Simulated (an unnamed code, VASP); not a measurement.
## AlNi3 in two plane-wave programs

One calculation is typed for both programs; each brings its own data sets. How far apart do they land? The cell is taken from a series of runs on this material, whose earlier steps may have relaxed, scaled, displaced or heated it; both programs get it as it stands.

Method: plane waves, with VASP 6.6.1 beside it; r2SCAN, in the unnamed code.

## Step 1: Set-up

Symmetry: Pm-3m, No. 221, cubic system. Conventional cell: a = 3.523 Å, b = 3.523 Å, c = 3.523 Å, α = 90.00°, β = 90.00°, γ = 90.00°. Nearest to Al lie 12 Ni at 2.49 Å. Nearest to Ni lie 8 Ni at 2.49 Å and 4 Al at 2.49 Å. Nearest to Ni lie 8 Ni at 2.49 Å and 4 Al at 2.49 Å. Farther neighbours are not listed.

## Step 2: unnamed code: single point, r2SCAN

The unnamed code runs on its default PAW (the set named soft_2) files.

With cell and atoms fixed, the geometry can't cause a difference; cores, projectors, grids and the points listed under the comparison can.

Contents of input.yaml:

```yaml
crystal:
  lattice:
    - [3.523054727, 0.0, 0.0]
    - [0.0, 3.523054727, 0.0]
    - [0.0, 0.0, 7.046109454]
  atoms:
    - { symbol: Al, position: [0.0, 0.0, 0.0] }
    - { symbol: Al, position: [0.0, 0.0, 0.5] }
    - { symbol: Ni, position: [0.0, 0.5, 0.25], spin: 1.0 }
    - { symbol: Ni, position: [0.0, 0.5, 0.75], spin: 1.0 }
    - { symbol: Ni, position: [0.5, 0.0, 0.25], spin: 1.0 }
    - { symbol: Ni, position: [0.5, 0.0, 0.75], spin: 1.0 }
    - { symbol: Ni, position: [0.5, 0.5, 0.0], spin: 1.0 }
    - { symbol: Ni, position: [0.5, 0.5, 0.5], spin: 1.0 }
magnetization:
  spin_polarized: true
kpoints:
  mp_grid: { grid: [11, 11, 6] }
hamiltonian:
  xc: r2scan
scf:
  occupations: { method: fermi_dirac, width: 0.1 }
output:
  eigenvalues: true
```

Run with:

```console
> dft run input.yaml --threads 4 --pin off --max-ram 8192MiB --backend cpu --events-out ev --progress --plain --runs-dir out
```

Numbers of over 12 decimals in the logs are rounded to 6 here.

The program printed:

```text
Engine: dft, x86_64-unknown-linux-gnu
Pseudopotentials: kind: paw
Pseudopotential: Al, paw, valence charge 3, recommended cutoff 500 eV (meta_gga), Al.paw
Pseudopotential: Ni, paw, valence charge 18, recommended cutoff 500 eV (meta_gga), Ni.paw
Functional definition: r2SCAN
  parameter k0 = 0.174
  parameter k1 = 0.065
  parameter a1 = 4.9479
  exchange = r2scan_x(k0 = k0, k1 = k1, a1 = a1)
  correlation = r2scan_c
Crystal: 8 atoms, lattice volume = 87.456 Å³
Basis set: ecut = 500 eV, 2281 PW (Γ), exchange–correlation on 108×108×216 points (64 copies of the dense FFT grid, shifted against one another)
Bands: 72, of which v1, the nominal top of the filled ones, is band 57 counted from 1 (56 counted from 0)
Symmetry: 32 space group operations
Space group: Pm-3m (ITA 221), of the structure as read, at distance tolerance 4.4e-5 Å
Magnetic group: BNS 221.92 (UNI 1594), of the structure as read, at distance tolerance 4.4e-5 Å
k-points: 84 of 726
Non-local potential: Al, projectors of the file, l = 0: 2, l = 1: 2, l = 2: 1
Non-local potential: Ni, projectors of the file, l = 0: 3, l = 1: 2, l = 2: 3, l = 3: 1
PAW form: soft (Blöchl's): semilocal exchange-correlation on the pseudo side does not see the compensation charge
PAW frozen core: Al, regenerated for the run's functional (the file was generated under x = pbe(κ = 0.804, μ = 0.219515), c = pbe(β = 0.066725))
PAW frozen core: Ni, regenerated for the run's functional (the file was generated under x = pbe(κ = 0.804, μ = 0.219515), c = pbe(β = 0.066725))
PAW one-centre angular grid: Al, 302 points (default); XC on 160 Gauss nodes
PAW one-centre angular grid: Ni, 590 points (default); XC on 160 Gauss nodes
Initial density: superposition of atomic densities (chi_scale 0.1, normalization cell)
Starting moments: Σ|m| = 6 μB on 6 of 8 sites
Initial wavefunctions: pseudopotential atomic-orbital guess
Functional: x = r2scan, c = r2scan; τ floored in thin density (d = 2e-4 eV/Å³)
iter 1 solved again at ethr=2.14e-3 eV; its pass at ethr=3.10e-3 eV (dr2=2.44e0 eV) is discarded
SCF iter   1: F=—  HF=-36149.222205 eV  |F-HF|=—  |Δ(HF+E_count)|=         —  Δρ=4.33e-2 (↑4.33e-2 ↓3.31e-2)  dr2=2.19e0  dr2_τ=4.61e-2  dr2_m=3.25e-1  M=3.913 μB ∫|m|=5.037 μB  β_m=0.86  ethr=2.14e-3  ⟨swp⟩=3.6  Hψ=68065  notcnv=0
Mixer restart at iter 1: flushing history
preconditioner: auto → Kerker (q_TF=auto, 2.852 Å⁻¹)  [metal: Δε(μ)=0.001 eV  Ē_g=8.604 eV  σ=0.100 eV  W_gap=0.00  n_scr=38 (ndim 8)  ℏωp=32.3 eV  f_vac=0.000  D(μ)=8.51/eV (n_scr^D=116)]
spin=Collinear: Kerker preconditioning applied to the charge; magnetization (m = ρ↑ − ρ↓) channel mixes plain (no charge-response kernel on spin).
SCF iter   2: F=—  HF=-36148.613740 eV  |F-HF|=—  |Δ(HF+E_count)|=   6.08e-1  Δρ=2.55e-2 (↑1.40e-2 ↓2.55e-2)  dr2=6.95e-1  dr2_τ=5.66e-3  dr2_m=5.74e-2  M=3.409 μB ∫|m|=4.948 μB  β_m=1.00  ethr=1.92e-3  ⟨swp⟩=4.6  Hψ=23868  notcnv=0  defer=287  κ⁻¹=1.0e0(r=1)
SCF iter   3: F=—  HF=-36150.821895 eV  |F-HF|=—  |Δ(HF+E_count)|=    2.21e0  Δρ=2.40e-2 (↑1.36e-2 ↓2.40e-2)  dr2=8.14e-1  dr2_τ=2.67e-3  dr2_m=3.71e-2  M=3.074 μB ∫|m|=4.800 μB  β_m=1.00  ethr=6.10e-4  ⟨swp⟩=2.0  Hψ=15381  notcnv=0  defer=711  κ⁻¹=5.7e-3(r=2)
SCF iter   4: F=—  HF=-36153.380772 eV  |F-HF|=—  |Δ(HF+E_count)|=    2.56e0  Δρ=1.85e-2 (↑1.08e-2 ↓1.85e-2)  dr2=6.92e-1  dr2_τ=1.47e-3  dr2_m=2.14e-2  M=2.696 μB ∫|m|=4.448 μB  β_m=1.00  ethr=6.10e-4  ⟨swp⟩=2.7  Hψ=19549  notcnv=0  defer=722  κ⁻¹=1.9e-3(r=3)
SCF iter   5: F=—  HF=-36155.791537 eV  |F-HF|=—  |Δ(HF+E_count)|=    2.41e0  Δρ=9.06e-3 (↑6.06e-3 ↓9.06e-3)  dr2=3.07e-1  dr2_τ=3.24e-4  dr2_m=6.07e-3  M=2.099 μB ∫|m|=3.422 μB  β_m=1.00  ethr=6.07e-4  ⟨swp⟩=3.1  Hψ=21779  notcnv=0  defer=729  κ⁻¹=5.4e-4(r=4)
SCF iter   6: F=—  HF=-36155.872901 eV  |F-HF|=—  |Δ(HF+E_count)|=   8.14e-2  Δρ=7.85e-3 (↑7.85e-3 ↓7.04e-3)  dr2=6.90e-2  dr2_τ=5.10e-4  dr2_m=3.41e-3  M=1.748 μB ∫|m|=2.530 μB  β_m=1.00  ethr=2.69e-4  ⟨swp⟩=2.6  Hψ=22917  notcnv=0  defer=764  κ⁻¹=4.2e-4(r=5)
SCF iter   7: F=—  HF=-36155.995849 eV  |F-HF|=—  |Δ(HF+E_count)|=         —  Δρ=6.67e-3 (↑5.17e-3 ↓6.67e-3)  dr2=6.46e-2  dr2_τ=1.75e-4  dr2_m=1.51e-3  M=1.707 μB ∫|m|=2.539 μB  β_m=1.00  ethr=6.06e-5  ⟨swp⟩=2.0  Hψ=24342  notcnv=0  defer=775
Mixer restart at iter 7: flushing history
[...]
SCF iter   9: F=—  HF=-36156.027307 eV  |F-HF|=—  |Δ(HF+E_count)|=   9.43e-3  Δρ=1.12e-3 (↑1.12e-3 ↓1.05e-3)  dr2=3.49e-3  dr2_τ=2.74e-5  dr2_m=3.64e-5  M=1.729 μB ∫|m|=2.576 μB  β_m=1.00  ethr=3.64e-5  ⟨swp⟩=2.0  Hψ=18599  notcnv=0  defer=775  κ⁻¹=3.9e-2(r=2)
SCF iter  10: F=—  HF=-36156.024464 eV  |F-HF|=—  |Δ(HF+E_count)|=   2.84e-3  Δρ=1.12e-3 (↑1.01e-3 ↓1.12e-3)  dr2=9.23e-4  dr2_τ=7.50e-6  dr2_m=7.55e-6  M=1.730 μB ∫|m|=2.577 μB  β_m=1.00  ethr=3.06e-6  ⟨swp⟩=2.0  Hψ=20300  notcnv=0  defer=775  κ⁻¹=6.0e-3(r=3)
SCF iter  11: F=—  HF=-36156.028412 eV  |F-HF|=—  |Δ(HF+E_count)|=   3.95e-3  Δρ=2.89e-4 (↑2.81e-4 ↓2.89e-4)  dr2=2.03e-4  dr2_τ=8.91e-7  dr2_m=1.46e-6  M=1.724 μB ∫|m|=2.565 μB  β_m=1.00  ethr=8.10e-7  ⟨swp⟩=2.1  Hψ=22253  notcnv=0  defer=775  κ⁻¹=1.3e-3(r=4)
SCF iter  12: F=—  HF=-36156.028537 eV  |F-HF|=—  |Δ(HF+E_count)|=   1.25e-4  Δρ=1.60e-4 (↑1.42e-4 ↓1.60e-4)  dr2=3.61e-5  dr2_τ=1.97e-7  dr2_m=1.94e-7  M=1.722 μB ∫|m|=2.564 μB  β_m=1.00  ethr=1.78e-7  ⟨swp⟩=2.0  Hψ=18594  notcnv=0  defer=775  κ⁻¹=2.9e-4(r=5)
SCF iter  13: F=—  HF=-36156.028563 eV  |F-HF|=—  |Δ(HF+E_count)|=   2.62e-5  Δρ=7.83e-5 (↑7.11e-5 ↓7.83e-5)  dr2=1.20e-5  dr2_τ=6.26e-8  dr2_m=1.55e-7  M=1.722 μB ∫|m|=2.563 μB  β_m=1.00  ethr=3.17e-8  ⟨swp⟩=2.6  Hψ=21667  notcnv=0  defer=775  κ⁻¹=6.3e-5(r=6)
SCF iter  14: F=—  HF=-36156.028570 eV  |F-HF|=—  |Δ(HF+E_count)|=   7.10e-6  Δρ=2.80e-5 (↑2.77e-5 ↓2.80e-5)  dr2=8.82e-7  dr2_τ=1.17e-8  dr2_m=1.83e-7  M=1.721 μB ∫|m|=2.562 μB  β_m=1.00  ethr=1.05e-8  ⟨swp⟩=2.0  Hψ=21680  notcnv=0  defer=775  κ⁻¹=4.1e-6(r=7)
SCF iter  15: F=—  HF=-36156.028573 eV  |F-HF|=—  |Δ(HF+E_count)|=   2.28e-6  Δρ=2.85e-5 (↑2.85e-5 ↓2.82e-5)  dr2=9.63e-7  dr2_τ=5.77e-9  dr2_m=4.87e-9  M=1.722 μB ∫|m|=2.561 μB  β_m=1.00  ethr=7.73e-10  ⟨swp⟩=2.0  Hψ=21737  notcnv=0  defer=775  κ⁻¹=3.3e-6(r=8)
SCF iter  16: F=—  HF=-36156.028573 eV  |F-HF|=—  |Δ(HF+E_count)|=   5.97e-7  Δρ=1.28e-5 (↑1.06e-5 ↓1.28e-5)  dr2=1.26e-7  dr2_τ=1.74e-9  dr2_m=1.29e-8  M=1.722 μB ∫|m|=2.561 μB  β_m=1.00  ethr=7.73e-10  ⟨swp⟩=2.0  Hψ=19628  notcnv=0  defer=775  κ⁻¹=1.1e-6(r=8)
SCF iter  17: F=—  HF=-36156.028574 eV  |F-HF|=—  |Δ(HF+E_count)|=   5.35e-7  Δρ=1.17e-5 (↑4.80e-6 ↓1.17e-5)  dr2=1.13e-7  dr2_τ=2.53e-10  dr2_m=1.26e-8  M=1.722 μB ∫|m|=2.561 μB  β_m=1.00  ethr=1.10e-10  ⟨swp⟩=2.0  Hψ=21758  notcnv=0  defer=775  κ⁻¹=2.9e-6(r=8)
SCF iter  18: F=-36156.028574 eV  HF=-36156.028574 eV  |F-HF|=1.80e-8  |Δ(HF+E_count)|=   2.98e-8  Δρ=3.78e-6 (↑3.78e-6 ↓3.24e-6)  dr2=2.23e-8  dr2_τ=1.50e-10  dr2_m=2.68e-10  M=1.722 μB ∫|m|=2.561 μB  ethr=8.77e-11  ⟨swp⟩=8.5  Hψ=49975  notcnv=0
SCF 1 converged in 18 iterations: F = -36156.028574 eV  dr2 = 2.23e-8
  greatest PAW one-centre occupation: 1.001 electrons in one spin orbital (limit 2), on the Ni atom at site 5 (counted from 0), in its partial waves of l = 1
this state was not tested for a lower state beside it, because the mixer in use, unlike msr1, does not test its closes by its own steps (another_mixer; see scf.mixing.algorithm and scf.lower_state_search)
SCF converged after 18 iterations
Magnetization: 1.7218 μB (57.8609 up, 56.1391 down)
Absolute magnetization: 2.5613 μB (∫|ρ↑−ρ↓|, with the PAW one-centre terms)
Spin contamination: 0.0963 ħ² per cell (⟨S²⟩ above its minimum at these occupations)
Per-site moments (μB) at R_I (Å): [(-0.030534, 1.027610), (-0.030534, 1.027610), (0.344503, 1.027610), (0.344503, 1.027610), (0.344503, 1.027610), (0.344503, 1.027610), (0.344428, 1.027610), (0.344428, 1.027610)]
Free energy (F): -36156.028574 eV
Harris-Foulkes:  -36156.028574 eV  (|F-HF|=1.80e-8)
Internal energy: -36155.872905 eV  (E = F + TS)
E sigma→0 (E₀):  -36155.950740 eV
Entropy (-TS):   -0.155668 eV (-19.459 meV/atom)
Fermi energy:    16.349711 eV
--- Per-component energies (eV) ---
  E_band       = -1958.373396
  E_kinetic    = 1755.738957
  E_local      = -23774.966852  (includes V_loc(G=0)·N_el)
  E_nonlocal   = 3861.383196
  E_hartree    = 10147.966309
  E_xc         = -552.190407
  E_vxc        = -774.734014  (∫ρ·V_xc dr)
  E_paw        = -10815.525773  (= ΣΔE_a)
  E_vpaw       = -3378.057612  (= ΣTr[D̂ρ^β])
  E_aug_tail   = 0.001375  (compensation charges beyond the density's cutoff)
  E_vtau       = 56.304658  (kinetic-family band-sum trace: ∫τ·v_τ [+ j·A + Jᵃ·Aᵃ] dr)
  E_ewald      = -16776.359082
  E_core_change = -1.920628  (= ΣΔE_core)
  E_smearing   = -0.155668  (= −TS)
  E_closure    = 0.000000  (closes the sum)
  Σ components = -36156.028574   (vs F -36156.028574, Δ=0.00e0)
--- Band table (eV; the first three rows and the last of 168) ---
  k-point 0 ↑: bands = [... 53 lower, 15.9804, 15.9806, 15.9806, 15.9816, 17.1726, 17.1726, 17.1727, 22.1380, ... 11 higher]
  k-point 1 ↑: bands = [... 53 lower, 15.7810, 15.8155, 15.9805, 15.9816, 16.7888, 17.4878, 17.4878, 20.9982, ... 11 higher]
  k-point 2 ↑: bands = [... 53 lower, 15.5679, 15.7217, 15.9807, 15.9813, 16.0183, 18.1595, 18.1595, 19.9447, ... 11 higher]
  k-point 83 ↓: bands = [... 53 lower, 15.5184, 15.6557, 15.6557, 16.3148, 16.3148, 17.1650, 17.1650, 17.2748, ... 11 higher]
```

Run time: 83 s. Hardware: 4 threads of Intel Xeon at 2.70GHz, shared host; peak memory 1.4 GiB.

(Part 1 of 2 ends here.)

[Lines on the potential files, build, host, timing and source positions are cut from VASP's logs without a mark.]

[Logs are printed without paths, hosts, clocks, repeated set-up lines and the standing remarks that a program may print on its own settings, such as how far it seeks lower states.]

[Hosts, paths, dates, database ids (printed as entryN), source tags and the programs' standing remarks are cut or masked in the printed files.]

[VASP runs that did not converge can be left out without a line of their own.]
